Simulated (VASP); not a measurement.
# VRu (Pm-3m) in VASP: single point with PBE

Aim: the single point of VRu with PBE.

All numbers are computed with VASP 6.6.1; they aren't measurements. Logs are shortened: lines on timing, memory, paths and dates and some standing lists are left out, and cuts for length are marked.

**1. The structure**

Symmetry: Pm-3m, No. 221, cubic system. Conventional cell: a = 3.008 Å, b = 3.008 Å, c = 3.008 Å, α = 90.00°, β = 90.00°, γ = 90.00°. V (site symmetry m-3m) has 8 Ru at 2.60 Å as nearest neighbours. Ru (site symmetry m-3m) is surrounded by 8 V at 2.60 Å.

**2. Single point, PBE, collinear spin, typed start**

Input file INCAR:

```
SYSTEM = VRu
PREC = Accurate
ENCUT = 520
EDIFF = 1E-7
ISMEAR = 0
SIGMA = 0.1
LREAL = .FALSE.
LASPH = .TRUE.
NELM = 150
ALGO = Normal
ISIF = 2
LWAVE = .FALSE.
LCHARG = .FALSE.
ISPIN = 2
MAGMOM = 0.27 0
LORBIT = 11
LMAXMIX = 4
GGA = PE
NBANDS = 24
```

Input file KPOINTS:

```
regular mesh
0
G
  14 14 14
  0 0 0
```

Input file POSCAR:

```
VRu
1.0
    3.0079377615      0.0000000000      0.0000000000
    0.0000000000      3.0079377615      0.0000000000
    0.0000000000      0.0000000000      3.0079377615
V Ru
1 1
Direct
    0.5000000000      0.5000000000      0.5000000000
    0.0000000000      0.0000000000      0.0000000000
```

Potentials or basis: VASP PAW PBE potentials, release 64 (V_sv, Ru_pv).

Started as:

```bash
$ cat potpaw_PBE.64/V_sv/POTCAR potpaw_PBE.64/Ru_pv/POTCAR > POTCAR
$ mpirun -np 1 vasp_std > vasp.out
```

OUTCAR:

```text
SYSTEM = VRu
   PREC = Accurate
   ENCUT = 520
   EDIFF = 1E-7
   ISMEAR = 0
   LREAL = .FALSE.
   LASPH = .TRUE.
   NELM = 150
   ISIF = 2
   ISPIN = 2
   LORBIT = 11
   GGA = PE

 ion  position               nearest neighbor table
   1  0.500  0.500  0.500-   2 2.60   2 2.60   2 2.60   2 2.60   2 2.60   2 2.60   2 2.60   2 2.60

   2  0.000  0.000  0.000-   1 2.60   1 2.60   1 2.60   1 2.60   1 2.60   1 2.60   1 2.60   1 2.60

  LATTYP: Found a simple cubic cell.
 ALAT       =     3.0079377615

  Lattice vectors:

 A1 = (   3.0079377615,   0.0000000000,   0.0000000000)
 A2 = (   0.0000000000,   3.0079377615,   0.0000000000)
 A3 = (   0.0000000000,   0.0000000000,   3.0079377615)

Analysis of symmetry for initial positions (statically):
=====================================================================
 Subroutine PRICEL returns:
 Original cell was already a primitive cell.

 Routine SETGRP: Setting up the symmetry group for a
 simple cubic supercell.

 Subroutine GETGRP returns: Found 48 space group operations
 (whereof 48 operations were pure point group operations)
 out of a pool of 48 trial point group operations.

The static configuration has the point symmetry O_h .

Analysis of symmetry for dynamics (positions and initial velocities):
=====================================================================
 Subroutine PRICEL returns:
 Original cell was already a primitive cell.

 Routine SETGRP: Setting up the symmetry group for a
 simple cubic supercell.

 Subroutine GETGRP returns: Found 48 space group operations
 (whereof 48 operations were pure point group operations)
 out of a pool of 48 trial point group operations.

The dynamic configuration has the point symmetry O_h .

Analysis of structural, dynamic, and magnetic symmetry:
=====================================================================
 Subroutine PRICEL returns:
 Original cell was already a primitive cell.

 Routine SETGRP: Setting up the symmetry group for a
 simple cubic supercell.

 Subroutine GETGRP returns: Found 48 space group operations
 (whereof 48 operations were pure point group operations)
 out of a pool of 48 trial point group operations.

The overall configuration has the point symmetry O_h .

 Subroutine INISYM returns: Found 48 space group operations
 (whereof 48 operations are pure point group operations),
 and found     1 'primitive' translations

----------------------------------------------------------------------------------------

                                     Primitive cell

  volume of cell :      27.2149

  direct lattice vectors                    reciprocal lattice vectors
     3.007937762  0.000000000  0.000000000     0.332453687  0.000000000  0.000000000
     0.000000000  3.007937762  0.000000000     0.000000000  0.332453687  0.000000000
     0.000000000  0.000000000  3.007937762     0.000000000  0.000000000  0.332453687

  length of vectors
     3.007937762  3.007937762  3.007937762     0.332453687  0.332453687  0.332453687

  position of ions in fractional coordinates (direct lattice)
     0.500000000  0.500000000  0.500000000
     0.000000000  0.000000000  0.000000000

  ion indices of the primitive-cell ions
   primitive index   ion index
                 1           1
                 2           2

----------------------------------------------------------------------------------------

 KPOINTS: regular mesh

Automatic generation of k-mesh.
 Grid dimensions read from file:
 generate k-points for:   14   14   14

 Generating k-lattice:

  Cartesian coordinates                     Fractional coordinates (reciprocal lattice)
     0.023746692  0.000000000  0.000000000     0.071428571  0.000000000  0.000000000
     0.000000000  0.023746692  0.000000000     0.000000000  0.071428571  0.000000000
     0.000000000  0.000000000  0.023746692     0.000000000  0.000000000  0.071428571

  Length of vectors
     0.023746692  0.023746692  0.023746692

  Shift w.r.t. Gamma in fractional coordinates (k-lattice)
     0.000000000  0.000000000  0.000000000

 Subroutine IBZKPT returns following result:
 ===========================================

 Found    120 irreducible k-points:

 Following reciprocal coordinates:
            Coordinates               Weight
  0.000000  0.000000  0.000000      1.000000
  0.071429  0.000000  0.000000      6.000000
  0.142857  0.000000  0.000000      6.000000
  0.214286  0.000000  0.000000      6.000000
  0.285714  0.000000  0.000000      6.000000
  0.357143  0.000000  0.000000      6.000000
[... 16 lines left out ...]
  0.285714  0.214286  0.000000     24.000000
  0.357143  0.214286  0.000000     24.000000
 [... further k-points ...]
   k-points           NKPTS =    120   k-points in BZ     NKDIM =    120   number of bands    NBANDS=     24
   number of dos      NEDOS =    301   number of ions     NIONS =      2
   total plane-waves  NPLWV =  13824
   dimension x,y,z NGX =    24 NGY =   24 NGZ =   24
   dimension x,y,z NGXF=    48 NGYF=   48 NGZF=   48
   ions per type =               1   1
   NGX,Y,Z   is equivalent  to a cutoff of  13.26, 13.26, 13.26 a.u.
   NGXF,Y,Z  is equivalent  to a cutoff of  26.53, 26.53, 26.53 a.u.
 SYSTEM =  VRu
   PREC   = accura    normal or accurate (medium, high low for compatibility)
   ISTART =      0    job   : 0-new  1-cont  2-samecut
   ICHARG =      2    charge: 1-file 2-atom 10-const
   ISPIN  =      2    spin polarized calculation?
   LNONCOLLINEAR =      F non collinear calculations
   LSORBIT =      F    spin-orbit coupling
   LASPH  =      T    aspherical Exc in radial PAW
   ENCUT  =  520.0 eV  38.22 Ry    6.18 a.u.   5.59  5.59  5.59*2*pi/ulx,y,z
   NELM   =    150;   NELMIN=  2; NELMDL= -5     # of ELM steps
   EDIFF  = 0.1E-06   stopping-criterion for ELM
   LREAL  =      F    real-space projection
   EDIFFG = 0.1E-05   stopping-criterion for IOM
   NSW    =      0    number of steps for IOM
   IBRION =     -1    ionic relax: 0-MD 1-quasi-New 2-CG
   NFREE  =      0    steps in history (QN), initial steepest desc. (CG)
   ISIF   =      2    stress and relaxation
   ISYM   =      2    0-nonsym 1-usesym 2-fastsym
   POTIM  = 0.5000    time-step for ionic-motion
   TEBEG  =    0.0;   TEEND  =   0.0 temperature during run
   PSTRESS=    0.0 pullay stress
   NELECT =      27.0000    total number of electrons
   NUPDOWN=      -1.0000    fix difference up-down
   EMIN   =  10.00;   EMAX   =-10.00  energy-range for DOS
   EFERMI =   0.00;   METHOD = LEGACY
   ISMEAR =     0;   SIGMA  =   0.10  broadening in eV -4-tet -1-fermi 0-gaus
   EFERMI_NEDOS =   21; number of points for ismear=-14 and -15
   IALGO  =     38    algorithm
   IMIX   =      4    mixing-type and parameters
     AMIX     =   0.40;   BMIX     =  1.00
     AMIX_MAG =   1.60;   BMIX_MAG =  1.00
  volume/ion in A,a.u.               =      13.61        91.83
  Fermi-wavevector in a.u.,A,eV,Ry     =   1.632778  3.085504 36.272659  2.665965
  Thomas-Fermi vector in A             =   2.724693
   LORBIT       =     11    0 simple, 1 ext, 2 COOP (PROOUT), +10 PAW based schemes
   GGA     = PE    functional components
   LHFCALC =     F    Hartree Fock is set to
   AEXX    =    0.0000 exact exchange contribution
   IVDW    =     0    specifies the selected vdW correction
   LEPSILON=     F    determine dielectric tensor
   LRPA    =     F    only Hartree local field effects (RPA)
 spin polarized calculation
 Gauss-broadening in eV      SIGMA  =   0.10
  energy-cutoff  :      520.00
  volume of cell :       27.21
 maximum number of plane-waves:       756
 NGX is ok and might be reduce to    24
   NGX = 11   NGY = 11   NGZ = 11

 number of electron      26.9999990 magnetization       0.0041363

 number of electron      26.9999990 magnetization      -0.0006933

 Free energy of the ion-electron system (eV)
  ---------------------------------------------------
  ext. energy  EPLUGINS =         0.00000000
  ---------------------------------------------------
  free energy    TOTEN  =       -18.68049480 eV

  energy without entropy =      -18.66289086  energy(sigma->0) =      -18.67169283

 E-fermi :  11.8803     XC(G=0): -13.4899

 val. band max:       11.8799769151   @ k =   0.3571   0.0000   0.0000
 cond. band min:      11.8916848756   @ k =   0.3571   0.3571   0.0000
 fundamental gap:      0.0117079605
 Fermi energy:        11.8802534174

 spin component 1

 k-point     1 :       0.0000    0.0000    0.0000
  band No.  band energies     occupation
      1     -53.0099      1.00000
      2     -31.3350      1.00000
      3     -31.3350      1.00000
      4     -31.3350      1.00000
      5     -26.7424      1.00000
      6     -26.7424      1.00000
[... 16 lines left out ...]
     23      29.4342      0.00000
     24      29.4342      0.00000

 k-point     2 :       0.0714    0.0000    0.0000
  band No.  band energies     occupation
      1     -53.0092      1.00000
      2     -31.3431      1.00000
      3     -31.3333      1.00000
      4     -31.3333      1.00000
      5     -26.7519      1.00000
      6     -26.7432      1.00000
[... 16 lines left out ...]
     23      29.0961      0.00000
     24      29.5518      0.00000

 k-point     3 :       0.1429    0.0000    0.0000
  band No.  band energies     occupation
      1     -53.0075      1.00000
      2     -31.3655      1.00000
      3     -31.3285      1.00000
      4     -31.3285      1.00000
      5     -26.7785      1.00000
      6     -26.7457      1.00000
[... 16 lines left out ...]
     23      28.5876      0.00000
     24      29.5922      0.00000
[... 514 lines left out ...]
 k-point    23 :       0.2857    0.2143    0.0000
  band No.  band energies     occupation
      1     -52.9964      1.00000
      2     -31.4383      1.00000
      3     -31.3874      1.00000
      4     -31.3045      1.00000
      5     -26.8523      1.00000
      6     -26.7950      1.00000
[... 16 lines left out ...]
     23      26.9977      0.00000
     24      28.7729      0.00000

 k-point    24 :       0.3571    0.2143    0.0000
  band No.  band energies     occupation
      1     -52.9936      1.00000
      2     -31.4724      1.00000
      3     -31.3879      1.00000
      4     -31.2989      1.00000
      5     -26.8767      1.00000
      6     -26.7969      1.00000
[... 16 lines left out ...]
     23      26.9311      0.00000
     24      27.9694      0.00000

 [... further k-points ...]

 spin component 2

 k-point     1 :       0.0000    0.0000    0.0000
  band No.  band energies     occupation
      1     -53.0105      1.00000
      2     -31.3350      1.00000
      3     -31.3350      1.00000
      4     -31.3350      1.00000
      5     -26.7430      1.00000
      6     -26.7430      1.00000
[... 16 lines left out ...]
     23      29.4341      0.00000
     24      29.4341      0.00000

 k-point     2 :       0.0714    0.0000    0.0000
  band No.  band energies     occupation
      1     -53.0099      1.00000
      2     -31.3431      1.00000
      3     -31.3333      1.00000
      4     -31.3333      1.00000
      5     -26.7525      1.00000
      6     -26.7439      1.00000
[... 16 lines left out ...]
     23      29.0959      0.00000
     24      29.5517      0.00000

 k-point     3 :       0.1429    0.0000    0.0000
  band No.  band energies     occupation
      1     -53.0082      1.00000
      2     -31.3655      1.00000
      3     -31.3285      1.00000
      4     -31.3285      1.00000
      5     -26.7791      1.00000
      6     -26.7463      1.00000
[... 16 lines left out ...]
     23      28.5874      0.00000
     24      29.5921      0.00000
[... 514 lines left out ...]
 k-point    23 :       0.2857    0.2143    0.0000
  band No.  band energies     occupation
      1     -52.9971      1.00000
      2     -31.4383      1.00000
      3     -31.3874      1.00000
      4     -31.3046      1.00000
      5     -26.8529      1.00000
      6     -26.7957      1.00000
[... 16 lines left out ...]
     23      26.9975      0.00000
     24      28.7729      0.00000

 k-point    24 :       0.3571    0.2143    0.0000
  band No.  band energies     occupation
      1     -52.9943      1.00000
      2     -31.4724      1.00000
      3     -31.3879      1.00000
      4     -31.2990      1.00000
      5     -26.8774      1.00000
      6     -26.7976      1.00000
[... 16 lines left out ...]
     23      26.9309      0.00000
     24      27.9694      0.00000

 [... further k-points ...]

------------------------ aborting loop because EDIFF is reached ----------------------------------------

  FORCE on cell =-STRESS in cart. coord.  units (eV):
  Direction    XX          YY          ZZ          XY          YZ          ZX
  --------------------------------------------------------------------------------------
  -------------------------------------------------------------------------------------
  Total       -0.1112396     -0.1112396     -0.1112396     -0.0000000      0.0000000     -0.0000000
  in kB       -6.5488273     -6.5488273     -6.5488273     -0.0000000      0.0000000     -0.0000000
  external PRESSURE =      -6.5488273 kB  Pullay stress =       0.0000000 kB

 VOLUME and BASIS-vectors are now :
 -----------------------------------------------------------------------------
  energy-cutoff  :      520.00
  volume of cell :       27.21
      direct lattice vectors                 reciprocal lattice vectors
     3.007937762  0.000000000  0.000000000     0.332453687  0.000000000  0.000000000
     0.000000000  3.007937762  0.000000000     0.000000000  0.332453687  0.000000000
     0.000000000  0.000000000  3.007937762     0.000000000  0.000000000  0.332453687

 POSITION                                       TOTAL-FORCE (eV/Angst)
 -----------------------------------------------------------------------------------
      1.50397      1.50397      1.50397         0.000000      0.000000      0.000000
      0.00000      0.00000      0.00000         0.000000      0.000000      0.000000
 -----------------------------------------------------------------------------------
    total drift:                                0.000000      0.000000     -0.000000

  FREE ENERGIE OF THE ION-ELECTRON SYSTEM (eV)
  ---------------------------------------------------
  free  energy   TOTEN  =       -18.6804947991 eV

  energy  without entropy=      -18.6628908582  energy(sigma->0) =      -18.67169283

 total charge

# of ion       s       p       d       tot
------------------------------------------
    1        2.326   6.254   2.986  11.566
    2        0.409   6.292   5.996  12.697
--------------------------------------------------
tot          2.735  12.545   8.982  24.262

 magnetization (x)

# of ion       s       p       d       tot
------------------------------------------
    1       -0.000  -0.000  -0.001  -0.001
    2        0.000  -0.000   0.000   0.000
--------------------------------------------------
tot         -0.000  -0.000  -0.001  -0.001
```

It took 90 s on 1 thread of Intel Xeon Platinum 8259CL at 2.50GHz (Skylake/Cascade Lake), shared host; peak memory 0.24 GiB.

What came out:

```yaml
Free_energy: -18.6805 eV
Pressure: -0.7 GPa
Band_gap_on_the_k_mesh: none (metal or under the smearing width)
Net_moment: 0.00 μB per cell
Valence_electrons_inside_the_program's_atomic_spheres: V 11.57; Ru 12.70
```

Levels at points of the mesh, in eV from the Fermi level:
Spin up:
```csv
k point,band 10,band 11,band 12,band 13,band 14,band 15,band 16,band 17
"(0.00, 0.00, 0.00)",-5.61,-2.10,-2.10,-2.10,0.62,0.62,2.15,2.15
"(0.50, 0.00, 0.00)",-3.82,-2.27,-2.27,-1.81,-0.93,-0.40,-0.40,0.63
"(0.50, 0.50, 0.00)",-3.73,-3.73,0.17,0.29,0.78,0.78,0.83,1.48
"(0.50, 0.50, 0.50)",-4.20,-2.15,-2.15,-2.15,0.25,0.25,1.54,1.54
```
Spin down:
| k point | band 9 | band 10 | band 11 | band 12 | band 13 | band 14 | band 15 | band 16 | band 17 | band 18 |
| --- | --- | --- | --- | --- | --- | --- | --- | --- | --- | --- |
| (0.00, 0.00, 0.00) | -5.61 | -5.61 | -2.10 | -2.10 | -2.10 | 0.62 | 0.62 | 2.15 | 2.15 | 2.15 |
| (0.50, 0.00, 0.00) | -3.96 | -3.82 | -2.27 | -2.27 | -1.81 | -0.93 | -0.40 | -0.40 | 0.63 | 1.64 |
| (0.50, 0.50, 0.00) | -5.37 | -3.73 | -3.73 | 0.17 | 0.29 | 0.78 | 0.78 | 0.83 | 1.48 | 2.61 |
| (0.50, 0.50, 0.50) | -4.20 | -4.20 | -2.15 | -2.15 | -2.15 | 0.25 | 0.25 | 1.54 | 1.54 | 9.36 |
